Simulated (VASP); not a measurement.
Wanted: the native input for a VASP 6.6.1 run.

| Item | Value |
| --- | --- |
| Task | relaxation of the atoms |
| Functional | RPBE |
| Potentials or basis | VASP PAW PBE potentials, release 64 (Cs_sv, Se) |
| Cutoff | 520 eV |
| k mesh | 6 × 6 × 6 |
| Occupations | gaussian, width 0.05 eV |
| Spin | no spin polarisation |
| Further INCAR settings | ALGO = Normal; EDIFF = 1e-06; IBRION = 2; EDIFFG = -0.02; NSW = 40 |

The structure of CsSe lies in POSCAR:

```
CsSe
1.0
    4.3581730000      0.0000000000      0.0000000000
    0.0000000000      4.3581730000      0.0000000000
    0.0000000000      0.0000000000      4.3581730000
Cs Se
1 1
Direct
    0.0017495500      0.9484025400      0.0000499100
    0.4982504500      0.5515974600      0.4999500900
```

The cell comes from a database or a generator and needn't be the stable form of this composition.

The cell isn't the ideal one: atom 2 moved 0.45 Å.

These files were run (other wordings do the same):

INCAR

```
PREC = Accurate
ENCUT = 520
EDIFF = 1E-6
ISMEAR = 0
SIGMA = 0.05
LREAL = F
LASPH = T
NELM = 100
ALGO = Normal
ISIF = 2
LWAVE = F
LCHARG = F
GGA = RP
IBRION = 2
NSW = 40
EDIFFG = -0.02
```

KPOINTS

```
Automatic mesh
0
Gamma
  6 6 6
```

Potentials or basis: VASP PAW PBE potentials, release 64 (Cs_sv, Se).

Command:

```sh
$ cat potpaw_PBE.64/Cs_sv/POTCAR potpaw_PBE.64/Se/POTCAR > POTCAR
$ mpirun -np 1 vasp_std > vasp.out
```

It gave:

| Item | Value |
| --- | --- |
| Energy gained by relaxing | 55.7 meV/atom |
| Ionic steps | 4 |
| Pressure after relaxing | 1.3 GPa |
| Largest force after relaxing | 0.015 eV/Å |
| Band gap on the k mesh | none (metal or under the smearing width) |

Caveat: the PAW data sets were made with another functional, which shifts forces and pressure a little.

Wall time 74 s on 1 thread of Intel(R) Xeon(R) Platinum 8488C (Sapphire Rapids), with other jobs on the host, peak memory 0.26 GiB.
